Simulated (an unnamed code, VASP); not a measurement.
## CaS (Oldhamite) in two plane-wave programs

One calculation is typed for both programs; each brings its own data sets and cutoff. How far apart do they land? The cell comes out of the VASP series on this material, whose earlier steps may have relaxed, scaled or displaced it; both programs get it as it stands.

Method: plane waves, with VASP 6.6.1 beside it; relaxation of cell and atoms at PBEsol, in the unnamed code.

## Step 1: The structure

It takes space group Fm-3m (No. 225, cubic). Conventional cell: a = 5.639 Å, b = 5.639 Å, c = 5.639 Å, α = 90.00°, β = 90.00°, γ = 90.00°. Nearest to Ca lie 6 S at 2.82 Å. Nearest to S lie 6 Ca at 2.82 Å. Farther neighbours and most contacts between anions are not listed.

## Step 2: unnamed code: relaxation of cell and atoms, PBEsol

The unnamed code runs on its default PAW (the set named soft_2) files.

The relaxed volume is the usual yardstick between codes: its relative difference is about their pressure difference at one cell divided by the bulk modulus.

The input, input.yaml:

```yaml
crystal:
  lattice:
    - [0.0, 2.8197033113, 2.8197033113]
    - [2.8197033113, 0.0, 2.8197033113]
    - [2.8197033113, 2.8197033113, 0.0]
  atoms:
    - { symbol: Ca, position: [0.0, 0.0, 0.0] }
    - { symbol: S, position: [0.5, 0.5, 0.5] }
hamiltonian:
  xc: pbesol
  pseudopotentials: { kind: paw }
kpoints:
  mp_grid: { grid: [10, 10, 10] }
scf:
  occupations: { method: gaussian, width: 0.05 }
relax:
  f_tol: 0.01
  max_steps: 60
  cell: { stress_tol: 0.05 }
output:
  forces: true
  stress: true
  write_density: true
  write_potential: true
  elf: true
  volumetric_format: npy
```

Run with:

```bash
$ dft run input.yaml --threads 4 --pin off --max-ram 9216MiB --backend cpu --events-out ev --progress --plain --runs-dir out
```

Numbers of over 12 decimals in the logs are rounded to 6 here.

The log of the run:

```text
Engine: dft, x86_64-unknown-linux-gnu
Pseudopotentials: kind: paw
Pseudopotential: Ca, paw, valence charge 10, recommended cutoff 420 eV (normal), Ca.paw
Pseudopotential: S, paw, valence charge 6, recommended cutoff 420 eV (normal), S.paw
Functional definition: PBEsol
  exchange = pbesol_x
  correlation = pbesol_c
Crystal: 2 atoms, lattice volume = 44.837 Å³
Basis set: ecut = 420 eV, 893 PW (Γ), exchange–correlation on 54×54×54 points (8 copies of the dense FFT grid, shifted against one another)
Bands: 12, of which v1, the nominal top of the filled ones, is band 8 counted from 1 (7 counted from 0)
Symmetry: 48 space group operations
Space group: Fm-3m (ITA 225), of the structure as read, at distance tolerance 3.6e-5 Å
k-points: 47 of 1000
Non-local potential: Ca, projectors of the file, l = 0: 3, l = 1: 2, l = 2: 2
Non-local potential: S, projectors of the file, l = 0: 2, l = 1: 2, l = 2: 2
PAW form: soft (Blöchl's): semilocal exchange-correlation on the pseudo side does not see the compensation charge
PAW frozen core: Ca, regenerated for the run's functional, and the local potential with it (the file was generated under x = pbe(κ = 0.804, μ = 0.219515), c = pbe(β = 0.066725))
PAW frozen core: S, regenerated for the run's functional, and the local potential with it (the file was generated under x = pbe(κ = 0.804, μ = 0.219515), c = pbe(β = 0.066725))
PAW one-centre angular grid: Ca, 110 points (default); XC on 64 Gauss nodes
PAW one-centre angular grid: S, 110 points (default); XC on 64 Gauss nodes
Initial density: superposition of atomic densities (neutral atoms: chi_scale 0, normalization atom), corrected by the library's trained network
Initial wavefunctions: pseudopotential atomic-orbital guess
Functional: x = pbesol(κ = 0.804, μ = 0.123457), c = pbesol(β = 0.046)
SCF iter   1: F=—  HF=-2683.058201 eV  |F-HF|=—  |Δ(HF+E_count)|=         —  Δρ=4.16e-3  dr2=1.23e-2  ethr=1.77e-3  ⟨swp⟩=6.7  Hψ=3925  notcnv=0
preconditioner: auto → none  [insulator: Δε(μ)=2.081 eV  Ē_g=16.240 eV  σ=0.050 eV  W_gap=1.00  n_scr=14 (ndim 8)  ℏωp=20.7 eV  f_vac=0.000  D(μ)=0.00/eV (n_scr^D=0)  ε∞_Penn≈2.6]
SCF iter   2: F=—  HF=-2683.053814 eV  |F-HF|=—  |Δ(HF+E_count)|=   4.39e-3  Δρ=1.21e-3  dr2=4.14e-4  ethr=7.71e-5  ⟨swp⟩=2.1  Hψ=1252  notcnv=0
SCF iter   3: F=—  HF=-2683.053773 eV  |F-HF|=—  |Δ(HF+E_count)|=   4.10e-5  Δρ=5.02e-4  dr2=8.20e-5  ethr=2.59e-6  ⟨swp⟩=2.0  Hψ=883  notcnv=0
SCF iter   4: F=—  HF=-2683.053801 eV  |F-HF|=—  |Δ(HF+E_count)|=   2.83e-5  Δρ=1.32e-4  dr2=3.99e-6  ethr=5.13e-7  ⟨swp⟩=2.0  Hψ=695  notcnv=0
iter 5 did not close the SCF: its close was put off for the readings that it lacked (scf_convergence_deferred on its scf_iter line)
SCF iter   5: F=-2683.053803 eV  HF=-2683.053803 eV  |F-HF|=2.59e-8  |Δ(HF+E_count)|=   1.06e-6  Δρ=9.59e-6  dr2=4.78e-8  ethr=2.49e-8  ⟨swp⟩=2.0  Hψ=747  notcnv=0
SCF iter   6: F=-2683.053803 eV  HF=-2683.053803 eV  |F-HF|=7.77e-10  |Δ(HF+E_count)|=  7.06e-10  Δρ=2.06e-6  dr2=1.62e-9  ethr=2.99e-10  ⟨swp⟩=5.7  Hψ=3068  notcnv=0
SCF 1 converged in 6 iterations: F = -2683.053803 eV  dr2 = 1.62e-9
  greatest PAW one-centre occupation: 0.995 electrons in one spin orbital (limit 2), on the Ca atom at site 0 (counted from 0), in its partial waves of l = 0
relax step   1: F+E_penalty+E_count = -2683.05380256 eV  Δ(F+E_penalty+E_count) = +0.000e0 eV  max|allowed force component| = 1.486e-29 eV/Å  Δτ_max = 0.0000 Å  P = -0.206 GPa  Ω = 44.837 Å³  (6 SCF iters, dr2 threshold 1.00e-7 eV, accepted)
[...]
relax step   2: F+E_penalty+E_count = -2683.05386787 eV  Δ(F+E_penalty+E_count) = -6.531e-5 eV  max|allowed force component| = 1.003e-30 eV/Å  Δτ_max = 0.0000 Å  P = +0.125 GPa  Ω = 44.596 Å³  energy of the carried Pulay correction = +2.732e-6 eV  (4 SCF iters, dr2 threshold 1.07e-7 eV, accepted)
[...]
relax step   3: F+E_penalty+E_count = -2683.05390188 eV  Δ(F+E_penalty+E_count) = -3.401e-5 eV  max|allowed force component| = 1.465e-30 eV/Å  Δτ_max = 0.0000 Å  P = -0.001 GPa  Ω = 44.687 Å³  energy of the carried Pulay correction = +1.704e-6 eV  (4 SCF iters, dr2 threshold 3.90e-8 eV, accepted)
[...]
relax step   4: F+E_penalty+E_count = -2683.05390018 eV  Δ(F+E_penalty+E_count) = +1.703e-6 eV  max|allowed force component| = 2.630e-30 eV/Å  Δτ_max = 0.0000 Å  P = -0.001 GPa  Ω = 44.687 Å³  stress off target by 7.61e-4 GPa  SCF on the basis re-selected at this cell (its energy is not comparable with the rows above)  (7 SCF iters)
basis re-selected at this cell: Δ(F+E_penalty+E_count) = +1.703e-6 eV, ΔP = -0.000 GPa vs the last step (what re-selecting the basis moved, of the pressure what is left beyond the Pulay correction that the steps carried, after the strain that the cell walked since its last selection, with what the two solves' SCF thresholds leave and, on support functions, any second-order correction that the steps lacked; it is no m [...]
SCF converged after 7 iterations
Free energy (F): -2683.053900 eV
Harris-Foulkes:  -2683.053900 eV  (|F-HF|=7.28e-12)
Internal energy: -2683.053900 eV  (E = F + TS)
E sigma→0 (E₀):  -2683.053900 eV
Fermi energy:    7.310855 eV
--- Per-component energies (eV) ---
  E_band       = -129.165096
  E_kinetic    = 386.564197
  E_local      = -809.144631  (includes V_loc(G=0)·N_el)
  E_nonlocal   = 92.931942
  E_hartree    = 265.021698
  E_xc         = -233.480060
  E_vxc        = -259.725726  (∫ρ·V_xc dr)
  E_paw        = -1421.022162  (= ΣΔE_a)
  E_vpaw       = -69.834257  (= ΣTr[D̂ρ^β])
  E_aug_tail   = -0.000005  (compensation charges beyond the density's cutoff)
  E_ewald      = -964.105623
  E_core_change = 0.180744  (= ΣΔE_core)
  E_smearing   = -0.000000  (= −TS)
  E_closure    = 0.000000  (closes the sum)
  Σ components = -2683.053900   (vs F -2683.053900, Δ=0.00e0)
--- Forces (eV/Å), atoms counted from 1 ---
  atom   1  Ca    -0.00000000     0.00000000    -0.00000000
  atom   2  S      0.00000000    -0.00000000     0.00000000
  max |Σ_I F_I| component: 3.68e-30 eV/Å
--- Stress (GPa, compression-positive) ---
       -0.000761      -0.000000      -0.000000
       -0.000000      -0.000761      -0.000000
       -0.000000      -0.000000      -0.000761
  P = ⅓ Tr σ = -0.0008 GPa (-0.008 kbar)
--- Band table (eV; the first three rows and the last of 47) ---
  k-point 0: bands = [... 4 lower, -5.2030, 6.2316, 6.2316, 6.2316, 10.3074, 10.3074, 10.3074, 10.4118]
  k-point 1: bands = [... 4 lower, -5.1257, 5.7519, 6.0675, 6.0675, 10.3099, 10.4668, 10.4668, 10.9458]
  k-point 2: bands = [... 4 lower, -4.9165, 4.7906, 5.7029, 5.7029, 10.3498, 10.8818, 10.8818, 11.9953]
  k-point 46: bands = [... 4 lower, -4.4090, 4.1632, 4.5742, 4.6557, 10.2670, 11.7362, 12.2212, 12.8150]
--- Relaxed structure (3 steps of the walk, 3 accepted, 1 SCFs on fresh bases) ---
  F+E_penalty+E_count = -2683.05390018 eV   max|allowed force component| = 2.630e-30 eV/Å   (the final SCF, on the basis selected at the relaxed cell)
  cell:  # Å, volume = 44.6869 Å³
    - [0, 2.816544, 2.816544]
    - [2.816544, 0, 2.816544]
    - [2.816544, 2.816544, 0]
  atoms:
    - { symbol: Ca, position: [0, 0, 0] }
    - { symbol: S, position: [0.5, 0.5, 0.5] }
```

Run time: 2.6 s. Hardware: 4 threads of Intel Xeon Platinum 8375C at 2.90GHz (Ice Lake), shared host; peak memory 0.4 GiB.

## Step 3: VASP: relaxation of cell and atoms, PBEsol

The same cell, functional, mesh and smearing now go to VASP, with its own data sets and cutoff.

Lines of VASP's logs that name or quote its potential files are left out.

The input, INCAR:

```
SYSTEM = CaS
PREC = Accurate
ENCUT = 400
EDIFF = 1E-07
NELM = 100
ISMEAR = 0
SIGMA = 0.05
LREAL = .FALSE.
ALGO = Normal
GGA = PS
NBANDS = 14
LORBIT = 11
LWAVE = .FALSE.
LCHARG = .FALSE.
KPAR = 12
IBRION = 2
NSW = 50
ISIF = 3
EDIFFG = -0.003
```

The input, POSCAR:

```
CaS
1.0
    0.0000000000      2.8197033113      2.8197033113
    2.8197033113      0.0000000000      2.8197033113
    2.8197033113      2.8197033113      0.0000000000
Ca S
1 1
Direct
    0.0000000000      0.0000000000      0.0000000000
    0.5000000000      0.5000000000      0.5000000000
```

The input, KPOINTS:

```
Automatic mesh
0
Gamma
10 10 10
0 0 0
```

PAW data sets: Ca_sv and S (PBE family, release 64).

Run with:

```bash
$ mpirun -np 12 vasp_std
```

The log of the run:

```text
[banner, memory and clock lines left out]
running   12 mpi-ranks, on    1 nodes
 distrk:  each k-point on    1 cores,   12 groups
 distr:  one band on    1 cores,    1 groups

 POSCAR found type information on POSCAR CaS
 POSCAR found :  2 types and       2 ions
|                                                                             |
|           W    W    AA    RRRRR   N    N  II  N    N   GGGG   !!!           |
|           W    W   A  A   R    R  NN   N  II  NN   N  G    G  !!!           |
|           W    W  A    A  R    R  N N  N  II  N N  N  G       !!!           |
|           W WW W  AAAAAA  RRRRR   N  N N  II  N  N N  G  GGG   !            |
|           WW  WW  A    A  R   R   N   NN  II  N   NN  G    G                |
|           W    W  A    A  R    R  N    N  II  N    N   GGGG   !!!           |
|                                                                             |
|     For optimal performance we recommend to set                             |
|       NCORE = 2 up to number-of-cores-per-socket                            |
|     NCORE specifies how many cores store one orbital (NPAR=cpu/NCORE).      |
|     This setting can greatly improve the performance of VASP for DFT.       |
|     The default, NCORE=1 might be grossly inefficient on modern             |
|     multi-core architectures or massively parallel machines. Do your        |
|     Unfortunately you need to use the default for GW and RPA                |
|     calculations (for HF NCORE is supported but not extensively tested      |
|     yet).                                                                   |
|                                                                             |

|                                                                             |
|               ----> ADVICE to this user running VASP <----                  |
|                                                                             |
|     You enforced a specific xc type in the INCAR file but a different       |
|     [... a line on the potential file left out ...]
|     I HOPE YOU KNOW WHAT YOU ARE DOING!                                     |
|                                                                             |

 LDA part: xc-table for (Slater+PW92), standard interpolation
 POSCAR, INCAR and KPOINTS ok, starting setup
 FFT: planning ... GRIDC
 FFT: planning ... GRID_SOFT
 FFT: planning ... GRID
 WAVECAR not read
 entering main loop
       N       E                     dE             d eps       ncg     rms          rms(c)
DAV:   1     0.932749953488E+02    0.93275E+02   -0.66614E+03  1324   0.881E+02
DAV:   2    -0.701858367266E+01   -0.10029E+03   -0.95451E+02  1574   0.238E+02
DAV:   3    -0.109549278937E+02   -0.39363E+01   -0.39018E+01  1750   0.458E+01
DAV:   4    -0.111412324519E+02   -0.18630E+00   -0.18619E+00  1924   0.872E+00
DAV:   5    -0.111429358675E+02   -0.17034E-02   -0.17033E-02  1746   0.896E-01    0.489E+00
DAV:   6    -0.109292301706E+02    0.21371E+00   -0.37443E-01  1562   0.325E+00    0.316E+00
DAV:   7    -0.109140542030E+02    0.15176E-01   -0.93237E-02  1832   0.197E+00    0.146E+00
DAV:   8    -0.109152617991E+02   -0.12076E-02   -0.12566E-02  1574   0.992E-01    0.156E-01
DAV:   9    -0.109151296517E+02    0.13215E-03   -0.85187E-04  1706   0.264E-01    0.715E-02
DAV:  10    -0.109152430923E+02   -0.11344E-03   -0.16741E-04  1886   0.959E-02    0.166E-02
DAV:  11    -0.109152532082E+02   -0.10116E-04   -0.27451E-05  1520   0.540E-02    0.116E-02
DAV:  12    -0.109152531486E+02    0.59579E-07   -0.14589E-06  1886   0.825E-03    0.412E-03
DAV:  13    -0.109152530245E+02    0.12412E-06   -0.25811E-07  1514   0.404E-03    0.117E-03
DAV:  14    -0.109152529978E+02    0.26662E-07   -0.42188E-09   766   0.578E-04
   1 F= -.10915253E+02 E0= -.10915253E+02  d E =-.109153E+02
 curvature:   0.00 expect dE= 0.000E+00 dE for cont linesearch  0.000E+00
 trial: gam= 0.00000 g(F)=  0.801E-60 g(S)=  0.153E-06 ort = 0.000E+00 (trialstep = 0.100E+01)
 search vector abs. value=  0.153E-06
 reached required accuracy - stopping structural energy minimisation
```

Parts of OUTCAR (step 3):

```text
ion  position               nearest neighbor table
   1  0.000  0.000  0.000-   2 2.82   2 2.82   2 2.82   2 2.82   2 2.82   2 2.82
   2  0.500  0.500  0.500-   1 2.82   1 2.82   1 2.82   1 2.82   1 2.82   1 2.82

  LATTYP: Found a face centered cubic cell.
 ALAT       =     5.6394066226

 Subroutine GETGRP returns: Found 48 space group operations
 (whereof 48 operations were pure point group operations)

The static configuration has the point symmetry O_h .

 Found     47 irreducible k-points:

   k-points           NKPTS =     47   k-points in BZ     NKDIM =     47   number of bands    NBANDS=     14

   dimension x,y,z NGX =    28 NGY =   28 NGZ =   28
   dimension x,y,z NGXF=    56 NGYF=   56 NGZF=   56

   ENCUT  =  400.0 eV  29.40 Ry    5.42 a.u.   6.50  6.50  6.50*2*pi/ulx,y,z

   NELECT =      16.0000    total number of electrons

 k-points in reciprocal lattice and weights: Automatic mesh
   0.00000000  0.00000000  0.00000000       0.001
   0.10000000  0.00000000  0.00000000       0.008
   0.20000000  0.00000000  0.00000000       0.008
   0.30000000  0.00000000  0.00000000       0.008
   0.40000000  0.00000000  0.00000000       0.008
   0.50000000  0.00000000  0.00000000       0.004
   0.10000000  0.10000000  0.00000000       0.006
   0.20000000  0.10000000  0.00000000       0.024
   0.30000000  0.10000000  0.00000000       0.024
[...]
-0.30000000  0.40000000  0.20000000       0.024
  -0.30000000  0.50000000  0.20000000       0.012

 average (electrostatic) potential at core
       1 -44.8089       2 -86.7163

 E-fermi :   3.1469

 k-point     1 :       0.0000    0.0000    0.0000
  band No.  band energies     occupation
    ...
      4     -17.0996      2.00000
      5      -8.5682      2.00000
      6       2.8621      2.00000
      7       2.8621      2.00000
      8       2.8621      2.00000
      9       6.9386      0.00000
     10       6.9386      0.00000
     11       6.9386      0.00000
     12       7.0143      0.00000
     13       7.5944      0.00000
    ...

 k-point     2 :       0.1000    0.0000    0.0000
  band No.  band energies     occupation
    ...
      4     -17.1010      2.00000
      5      -8.4910      2.00000
      6       2.3825      2.00000
      7       2.6979      2.00000
      8       2.6979      2.00000
      9       6.9382      0.00000
     10       7.0980      0.00000
     11       7.0980      0.00000
     12       7.5513      0.00000
     13       7.8777      0.00000
    ...

 k-point     3 :       0.2000    0.0000    0.0000
  band No.  band energies     occupation
    ...
      4     -17.1049      2.00000
      5      -8.2822      2.00000
      6       1.4222      2.00000
      7       2.3332      2.00000
      8       2.3332      2.00000
      9       6.9783      0.00000
     10       7.5124      0.00000
     11       7.5124      0.00000
     12       8.6295      0.00000
     13       8.6295      0.00000
    ...

  Total        0.0014517      0.0014517      0.0014517      0.0000000      0.0000000     -0.0000000
  in kB        0.0518748      0.0518748      0.0518748      0.0000000      0.0000000     -0.0000000
  external PRESSURE =       0.0518748 kB  Pullay stress =       0.0000000 kB

  energy-cutoff  :      400.00
  volume of cell :       44.84
      direct lattice vectors                 reciprocal lattice vectors
     0.000000000  2.819703311  2.819703311    -0.177323621  0.177323621  0.177323621
     2.819703311  0.000000000  2.819703311     0.177323621 -0.177323621  0.177323621
     2.819703311  2.819703311  0.000000000     0.177323621  0.177323621 -0.177323621

 POSITION                                       TOTAL-FORCE (eV/Angst)
 -----------------------------------------------------------------------------------
      0.00000      0.00000      0.00000         0.000000     -0.000000      0.000000
      2.81970      2.81970      2.81970        -0.000000      0.000000     -0.000000
 -----------------------------------------------------------------------------------
    total drift:                                0.000000      0.000000      0.000000

  FREE ENERGIE OF THE ION-ELECTRON SYSTEM (eV)
  ---------------------------------------------------
  free  energy   TOTEN  =       -10.9152529978 eV

  energy  without entropy=      -10.9152529978  energy(sigma->0) =      -10.91525300

 reached required accuracy - stopping structural energy minimisation

 total charge
# of ion       s       p       d       tot
------------------------------------------
    1        2.034   5.857   0.257   8.149
    2        1.309   2.457   0.000   3.767
--------------------------------------------------
tot          3.344   8.315   0.257  11.916

[... 3 further parts left out ...]
```

CONTCAR:

```
CaS
   1.00000000000000
     0.0000000000000000    2.8197033113000001    2.8197033113000001
     2.8197033113000001    0.0000000000000000    2.8197033113000001
     2.8197033113000001    2.8197033113000001    0.0000000000000000
  Ca              S
     1     1
Direct
     0.0000000000000000    0.0000000000000000    0.0000000000000000
     0.5000000000000000    0.5000000000000000    0.5000000000000000
```

## Step 4: Side by side

Known differences besides the PAW data sets themselves: both relaxations stop at a tolerance, which leaves soft axes loose, and VASP keeps its plane-wave basis; the cutoff is 420 eV in the unnamed code and 400 eV in VASP; the unnamed code makes its cores anew for this functional, VASP keeps those of its PBE data sets; VASP leaves aspherical gradient terms in its spheres out (LASPH is not set), the unnamed code keeps them; the unnamed code adds a Pulay correction to the stress that steers its cell, VASP none. Total energies have different zeros and are not compared.

The two programs side by side:

```
                                         quantity  unnamed  VASP  difference
                                      volume (Å³)   44.69  44.84     -0.34 %
edge a after relaxation, in the typed setting (Å)   3.983  3.988     -0.11 %
```

The walks stopped with 0.00 GPa left in the unnamed code and 0.01 GPa in VASP; each walk ends within a tolerance, so the volume difference is uncertain by about these residues over the bulk modulus, most in soft cells.

## Step 5: Outcome

| Property | Result |
| --- | --- |
| difference in volume (relaxation of cell and atoms, PBEsol) | -0.34 % |

The difference in volume is -0.34 % (relaxation of cell and atoms, PBEsol), within the 1.2 % picked in this series as the mark of a large difference, as far as the stopping tolerances let one tell. How closely two codes agree says nothing of how well the functional describes the real material.

[Lines on the potential files, build, host, timing and source positions are cut from VASP's logs without a mark.]

[Logs are printed without paths, hosts, clocks, repeated set-up lines and the standing remarks that a program may print on its own settings, such as how far it seeks lower states.]

[Hosts, paths, dates, database ids (printed as entryN), source tags and the programs' standing remarks are cut or masked in the printed files.]
